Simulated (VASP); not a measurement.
# Ti2InC (P6_3/mmc) in VASP: core levels with PBEsol

Aim: the core levels of Ti2InC with PBEsol.

All numbers are computed with VASP 6.6.1; they aren't measurements. Logs are shortened: lines on timing, memory, paths and dates and some standing lists are left out, and cuts for length are marked.

### Step 1. The structure

It takes space group P6_3/mmc (No. 194, hexagonal). The conventional cell has a = 3.136 Å, b = 3.136 Å, c = 14.131 Å, α = 90.00°, β = 90.00°, γ = 120.00°. Ti (site symmetry 3m) has 3 C at 2.13 Å as nearest neighbours. In (site symmetry -6m2) has 6 Ti at 3.02 Å and 6 In at 3.14 Å as nearest neighbours. C (site symmetry -3m) has 6 Ti at 2.13 Å as nearest neighbours.

The cell comes from a database or a generator and needn't be the stable form of this composition.

### Step 2. Core levels, PBEsol

INCAR reads:

```
SYSTEM = Ti2InC
PREC = Accurate
ENCUT = 520
EDIFF = 1E-6
ISMEAR = 1
SIGMA = 0.1
LREAL = .FALSE.
LASPH = .TRUE.
NELM = 60
ALGO = Normal
ISIF = 2
LWAVE = .FALSE.
LCHARG = .FALSE.
GGA = PS
ICORELEVEL = 1
```

KPOINTS reads:

```
regular mesh
0
G
  11 11 3
  0 0 0
```

POSCAR reads:

```
Ti2InC
1.0
    3.1355898060      0.0000000000      0.0000000000
   -1.5677949030      2.7155004280      0.0000000000
    0.0000000000      0.0000000000     14.1305132300
Ti In C
4 2 2
Direct
    0.6666666700      0.3333333300      0.5787604700
    0.6666666700      0.3333333300      0.9212395300
    0.3333333300      0.6666666700      0.0787604700
    0.3333333300      0.6666666700      0.4212395300
    0.6666666700      0.3333333300      0.2500000000
    0.3333333300      0.6666666700      0.7500000000
    0.0000000000      0.0000000000      0.5000000000
    0.0000000000      0.0000000000      0.0000000000
```

Potentials or basis: VASP PAW PBE potentials, release 64 (Ti_sv, In_d, C).

Launch:

```bash
$ cat potpaw_PBE.64/Ti_sv/POTCAR potpaw_PBE.64/In_d/POTCAR potpaw_PBE.64/C/POTCAR > POTCAR
$ mpirun -np 1 vasp_std > vasp.out
```

OUTCAR:

```text
SYSTEM = Ti2InC
   PREC = Accurate
   ENCUT = 520
   EDIFF = 1E-6
   ISMEAR = 1
   LREAL = .FALSE.
   LASPH = .TRUE.
   NELM = 60
   ISIF = 2
   GGA = PS

 ion  position               nearest neighbor table
   1  0.667  0.333  0.579-   7 2.13   7 2.13   7 2.13   4 2.87   4 2.87   4 2.87   6 3.02   6 3.02
                             6 3.02
   2  0.667  0.333  0.921-   8 2.13   8 2.13   8 2.13   3 2.87   3 2.87   3 2.87   6 3.02   6 3.02
                             6 3.02
   3  0.333  0.667  0.079-   8 2.13   8 2.13   8 2.13   2 2.87   2 2.87   2 2.87   5 3.02   5 3.02
                             5 3.02
   4  0.333  0.667  0.421-   7 2.13   7 2.13   7 2.13   1 2.87   1 2.87   1 2.87   5 3.02   5 3.02
                             5 3.02
   5  0.667  0.333  0.250-   3 3.02   4 3.02   3 3.02   4 3.02   3 3.02   4 3.02
   6  0.333  0.667  0.750-   1 3.02   2 3.02   1 3.02   2 3.02   1 3.02   2 3.02
   7  0.000  0.000  0.500-   1 2.13   4 2.13   1 2.13   4 2.13   1 2.13   4 2.13
   8  0.000  0.000  0.000-   2 2.13   3 2.13   2 2.13   3 2.13   2 2.13   3 2.13

  LATTYP: Found a hexagonal cell.
 ALAT       =     3.1355898060
 C/A-ratio  =     4.5064929102

  Lattice vectors:

 A1 = (   3.1355898060,   0.0000000000,   0.0000000000)
 A2 = (  -1.5677949030,   2.7155004280,   0.0000000000)
 A3 = (   0.0000000000,   0.0000000000,  14.1305132300)

Analysis of symmetry for initial positions (statically):
=====================================================================
 Subroutine PRICEL returns:
 Original cell was already a primitive cell.

 Routine SETGRP: Setting up the symmetry group for a
 hexagonal supercell.

 Subroutine GETGRP returns: Found 24 space group operations
 (whereof 12 operations were pure point group operations)
 out of a pool of 24 trial point group operations.

The static configuration has the point symmetry D_3d.
 The point group associated with its full space group is D_6h.

Analysis of symmetry for dynamics (positions and initial velocities):
=====================================================================
 Subroutine PRICEL returns:
 Original cell was already a primitive cell.

 Routine SETGRP: Setting up the symmetry group for a
 hexagonal supercell.

 Subroutine GETGRP returns: Found 24 space group operations
 (whereof 12 operations were pure point group operations)
 out of a pool of 24 trial point group operations.

The dynamic configuration has the point symmetry D_3d.
 The point group associated with its full space group is D_6h.

 Subroutine INISYM returns: Found 24 space group operations
 (whereof 12 operations are pure point group operations),
 and found     1 'primitive' translations

----------------------------------------------------------------------------------------

                                     Primitive cell

  volume of cell :     120.3170

  direct lattice vectors                    reciprocal lattice vectors
     3.135589806  0.000000000  0.000000000     0.318919266  0.184128124  0.000000000
    -1.567794903  2.715500428  0.000000000     0.000000000  0.368256248  0.000000000
     0.000000000  0.000000000 14.130513230     0.000000000  0.000000000  0.070768838

  length of vectors
     3.135589806  3.135589806 14.130513230     0.368256248  0.368256248  0.070768838

  position of ions in fractional coordinates (direct lattice)
     0.666666670  0.333333330  0.578760470
     0.666666670  0.333333330  0.921239530
     0.333333330  0.666666670  0.078760470
     0.333333330  0.666666670  0.421239530
     0.666666670  0.333333330  0.250000000
     0.333333330  0.666666670  0.750000000
     0.000000000  0.000000000  0.500000000
     0.000000000  0.000000000  0.000000000

  ion indices of the primitive-cell ions
   primitive index   ion index
                 1           1
                 2           2
                 3           3
                 4           4
                 5           5
                 6           6
                 7           7
                 8           8

----------------------------------------------------------------------------------------

 KPOINTS: regular mesh

Automatic generation of k-mesh.
 Grid dimensions read from file:
 generate k-points for:   11   11    3

 Generating k-lattice:

  Cartesian coordinates                     Fractional coordinates (reciprocal lattice)
     0.028992661  0.016738920  0.000000000     0.090909091  0.000000000  0.000000000
     0.000000000  0.033477841  0.000000000     0.000000000  0.090909091  0.000000000
     0.000000000  0.000000000  0.023589613     0.000000000  0.000000000  0.333333333

  Length of vectors
     0.033477841  0.033477841  0.023589613

  Shift w.r.t. Gamma in fractional coordinates (k-lattice)
     0.000000000  0.000000000  0.000000000

 Subroutine IBZKPT returns following result:
 ===========================================

 Found     32 irreducible k-points:

 Following reciprocal coordinates:
            Coordinates               Weight
  0.000000  0.000000  0.000000      1.000000
  0.090909  0.000000  0.000000      6.000000
  0.181818  0.000000  0.000000      6.000000
  0.272727  0.000000  0.000000      6.000000
  0.363636  0.000000  0.000000      6.000000
  0.454545  0.000000  0.000000      6.000000
[... 16 lines left out ...]
  0.090909  0.090909  0.333333     12.000000
  0.181818  0.090909  0.333333     24.000000
 [... further k-points ...]
   k-points           NKPTS =     32   k-points in BZ     NKDIM =     32   number of bands    NBANDS=     49
   number of dos      NEDOS =    301   number of ions     NIONS =      8
   total plane-waves  NPLWV =  62208
   dimension x,y,z NGX =    24 NGY =   24 NGZ =  108
   dimension x,y,z NGXF=    48 NGYF=   48 NGZF=  216
   ions per type =               4   2   2
   NGX,Y,Z   is equivalent  to a cutoff of  12.72, 12.72, 12.71 a.u.
   NGXF,Y,Z  is equivalent  to a cutoff of  25.45, 25.45, 25.41 a.u.
 SYSTEM =  Ti2InC
   PREC   = accura    normal or accurate (medium, high low for compatibility)
   ISTART =      0    job   : 0-new  1-cont  2-samecut
   ICHARG =      2    charge: 1-file 2-atom 10-const
   ISPIN  =      1    spin polarized calculation?
   LNONCOLLINEAR =      F non collinear calculations
   LSORBIT =      F    spin-orbit coupling
   LASPH  =      T    aspherical Exc in radial PAW
   ENCUT  =  520.0 eV  38.22 Ry    6.18 a.u.   5.83  5.83 26.27*2*pi/ulx,y,z
   NELM   =     60;   NELMIN=  2; NELMDL= -5     # of ELM steps
   EDIFF  = 0.1E-05   stopping-criterion for ELM
   LREAL  =      F    real-space projection
   EDIFFG = 0.1E-04   stopping-criterion for IOM
   NSW    =      0    number of steps for IOM
   IBRION =     -1    ionic relax: 0-MD 1-quasi-New 2-CG
   NFREE  =      0    steps in history (QN), initial steepest desc. (CG)
   ISIF   =      2    stress and relaxation
   ISYM   =      2    0-nonsym 1-usesym 2-fastsym
   POTIM  = 0.5000    time-step for ionic-motion
   TEBEG  =    0.0;   TEEND  =   0.0 temperature during run
   PSTRESS=    0.0 pullay stress
   NELECT =      82.0000    total number of electrons
   NUPDOWN=      -1.0000    fix difference up-down
   EMIN   =  10.00;   EMAX   =-10.00  energy-range for DOS
   EFERMI =   0.00;   METHOD = LEGACY
   ISMEAR =     1;   SIGMA  =   0.10  broadening in eV -4-tet -1-fermi 0-gaus
   EFERMI_NEDOS =   21; number of points for ismear=-14 and -15
   IALGO  =     38    algorithm
   IMIX   =      4    mixing-type and parameters
     AMIX     =   0.40;   BMIX     =  1.00
     AMIX_MAG =   1.60;   BMIX_MAG =  1.00
  volume/ion in A,a.u.               =      15.04       101.49
  Fermi-wavevector in a.u.,A,eV,Ry     =   1.440690  2.722509 28.240070  2.075587
  Thomas-Fermi vector in A             =   2.559406
   LORBIT       =      0    0 simple, 1 ext, 2 COOP (PROOUT), +10 PAW based schemes
   GGA     = PS    functional components
   LHFCALC =     F    Hartree Fock is set to
   AEXX    =    0.0000 exact exchange contribution
   IVDW    =     0    specifies the selected vdW correction
   LEPSILON=     F    determine dielectric tensor
   LRPA    =     F    only Hartree local field effects (RPA)
 non-spin polarized calculation
 Methfessel and Paxton  Order N= 1 SIGMA  =   0.10
  energy-cutoff  :      520.00
  volume of cell :      120.32
 maximum number of plane-waves:      3263
 NGX is ok and might be reduce to    24
   NGX = 11   NGY = 11   NGZ = 53

 number of electron      82.0000024 magnetization

 Free energy of the ion-electron system (eV)
  ---------------------------------------------------
  ext. energy  EPLUGINS =         0.00000000
  ---------------------------------------------------
  free energy    TOTEN  =       -64.60714901 eV

  energy without entropy =      -64.60834732  energy(sigma->0) =      -64.60754845

 the core state eigenenergies are
   1-  1s  -4854.0638  2s   -522.6460  2p   -429.9399
   2-  1s  -4854.0638  2s   -522.6460  2p   -429.9399
   3-  1s  -4854.0638  2s   -522.6460  2p   -429.9399
   4-  1s  -4854.0638  2s   -522.6460  2p   -429.9399
   5-  1s -27734.6341  2s  -4141.1819  2p  -3715.1633  3s   -775.0622  3p   -635.6170
       3d   -419.2961  4s   -106.2520  4p    -64.7110
   6-  1s -27734.6341  2s  -4141.1819  2p  -3715.1633  3s   -775.0622  3p   -635.6170
       3d   -419.2961  4s   -106.2520  4p    -64.7110
   7-  1s   -256.1480
   8-  1s   -256.1480

 E-fermi :   8.7681     XC(G=0): -11.8493

 val. band max:        8.7354313457   @ k =   0.1818   0.0000   0.0000
 cond. band min:       8.7895245988   @ k =   0.1818   0.1818   0.0000
 fundamental gap:      0.0540932531
 Fermi energy:         8.7680767351

 k-point     1 :       0.0000    0.0000    0.0000
  band No.  band energies     occupation
      1     -47.7592      2.00000
      2     -47.7592      2.00000
      3     -47.6804      2.00000
      4     -47.6804      2.00000
      5     -24.3899      2.00000
      6     -24.3882      2.00000
[... 41 lines left out ...]
     48      10.4600     -0.00000
     49      11.2921      0.00000

 k-point     2 :       0.0909    0.0000    0.0000
  band No.  band energies     occupation
      1     -47.7550      2.00000
      2     -47.7549      2.00000
      3     -47.6790      2.00000
      4     -47.6789      2.00000
      5     -24.3827      2.00000
      6     -24.3812      2.00000
[... 1136 lines left out ...]
 k-point    24 :       0.1818    0.0909    0.3333
  band No.  band energies     occupation
      1     -47.7330      2.00000
      2     -47.7330      2.00000
      3     -47.6728      2.00000
      4     -47.6728      2.00000
      5     -24.3490      2.00000
      6     -24.3486      2.00000
[... 41 lines left out ...]
     48      10.6564     -0.00000
     49      11.2898      0.00000

 [... further k-points ...]
[... 5 lines left out ...]
  --------------------------------------------------------------------------------------
  -------------------------------------------------------------------------------------
  Total       -2.9218188     -2.9218188     -2.6777937      0.0000000     -0.0000000      0.0000000
  in kB      -38.9078114    -38.9078114    -35.6583012      0.0000000     -0.0000000      0.0000000
  external PRESSURE =     -37.8246413 kB  Pullay stress =       0.0000000 kB

 VOLUME and BASIS-vectors are now :
 -----------------------------------------------------------------------------
  energy-cutoff  :      520.00
  volume of cell :      120.32
      direct lattice vectors                 reciprocal lattice vectors
     3.135589806  0.000000000  0.000000000     0.318919266  0.184128124  0.000000000
    -1.567794903  2.715500428  0.000000000     0.000000000  0.368256248  0.000000000
     0.000000000  0.000000000 14.130513230     0.000000000  0.000000000  0.070768838

 POSITION                                       TOTAL-FORCE (eV/Angst)
 -----------------------------------------------------------------------------------
      1.56779      0.90517      8.17818        -0.000000     -0.000000     -0.246600
      1.56779      0.90517     13.01759        -0.000000     -0.000000      0.246600
     -0.00000      1.81033      1.11293         0.000000      0.000000     -0.246600
     -0.00000      1.81033      5.95233         0.000000      0.000000      0.246600
      1.56779      0.90517      3.53263         0.000000      0.000000      0.000000
     -0.00000      1.81033     10.59788         0.000000      0.000000      0.000000
      0.00000      0.00000      7.06526        -0.000000      0.000000      0.000000
      0.00000      0.00000      0.00000         0.000000      0.000000      0.000000
 -----------------------------------------------------------------------------------
    total drift:                               -0.000022      0.000013     -0.000000

  FREE ENERGIE OF THE ION-ELECTRON SYSTEM (eV)
  ---------------------------------------------------
  free  energy   TOTEN  =       -64.6071490080 eV

  energy  without entropy=      -64.6083473215  energy(sigma->0) =      -64.60754845
```

Wall time 1.9 min (1 thread of Intel Xeon 6975P-C (Granite Rapids), shared host); peak memory 0.33 GiB.

Results:

```
Free energy            : -64.6071 eV
Pressure               : -3.8 GPa
Largest force          : 0.247 eV/Å
Band gap on the k mesh : none (metal or under the smearing width)
```

Forces on the atoms (eV/Å):
```
Ti   0.000  0.000 -0.247
Ti   0.000  0.000  0.247
Ti   0.000  0.000 -0.247
Ti   0.000  0.000  0.247
In   0.000  0.000  0.000
In   0.000  0.000  0.000
C    0.000  0.000  0.000
C    0.000  0.000  0.000
```

Levels at points of the mesh, in eV from the Fermi level:
| k point | band 37 | band 38 | band 39 | band 40 | band 41 | band 42 | band 43 | band 44 | band 45 | band 46 |
| --- | --- | --- | --- | --- | --- | --- | --- | --- | --- | --- |
| (0.00, 0.00, 0.00) | -2.55 | -1.78 | 0.64 | 0.64 | 0.64 | 0.64 | 0.65 | 0.75 | 1.63 | 1.63 |

Core levels (eV, on the scale of the bands):
| atom | levels |
| --- | --- |
| 1 Ti | 1s -4854.1, 2s -522.6, 2p -429.9 |
| 2 Ti | 1s -4854.1, 2s -522.6, 2p -429.9 |
| 3 Ti | 1s -4854.1, 2s -522.6, 2p -429.9 |
| 4 Ti | 1s -4854.1, 2s -522.6, 2p -429.9 |
| 5 In | 1s -27734.6, 2s -4141.2, 2p -3715.2, 3s -775.1, 3p -635.6, 3d -419.3, 4s -106.3, 4p -64.7 |
| 6 In | 1s -27734.6, 2s -4141.2, 2p -3715.2, 3s -775.1, 3p -635.6, 3d -419.3, 4s -106.3, 4p -64.7 |

Caveat: the PAW data sets were made with another functional, which shifts forces and pressure a little.
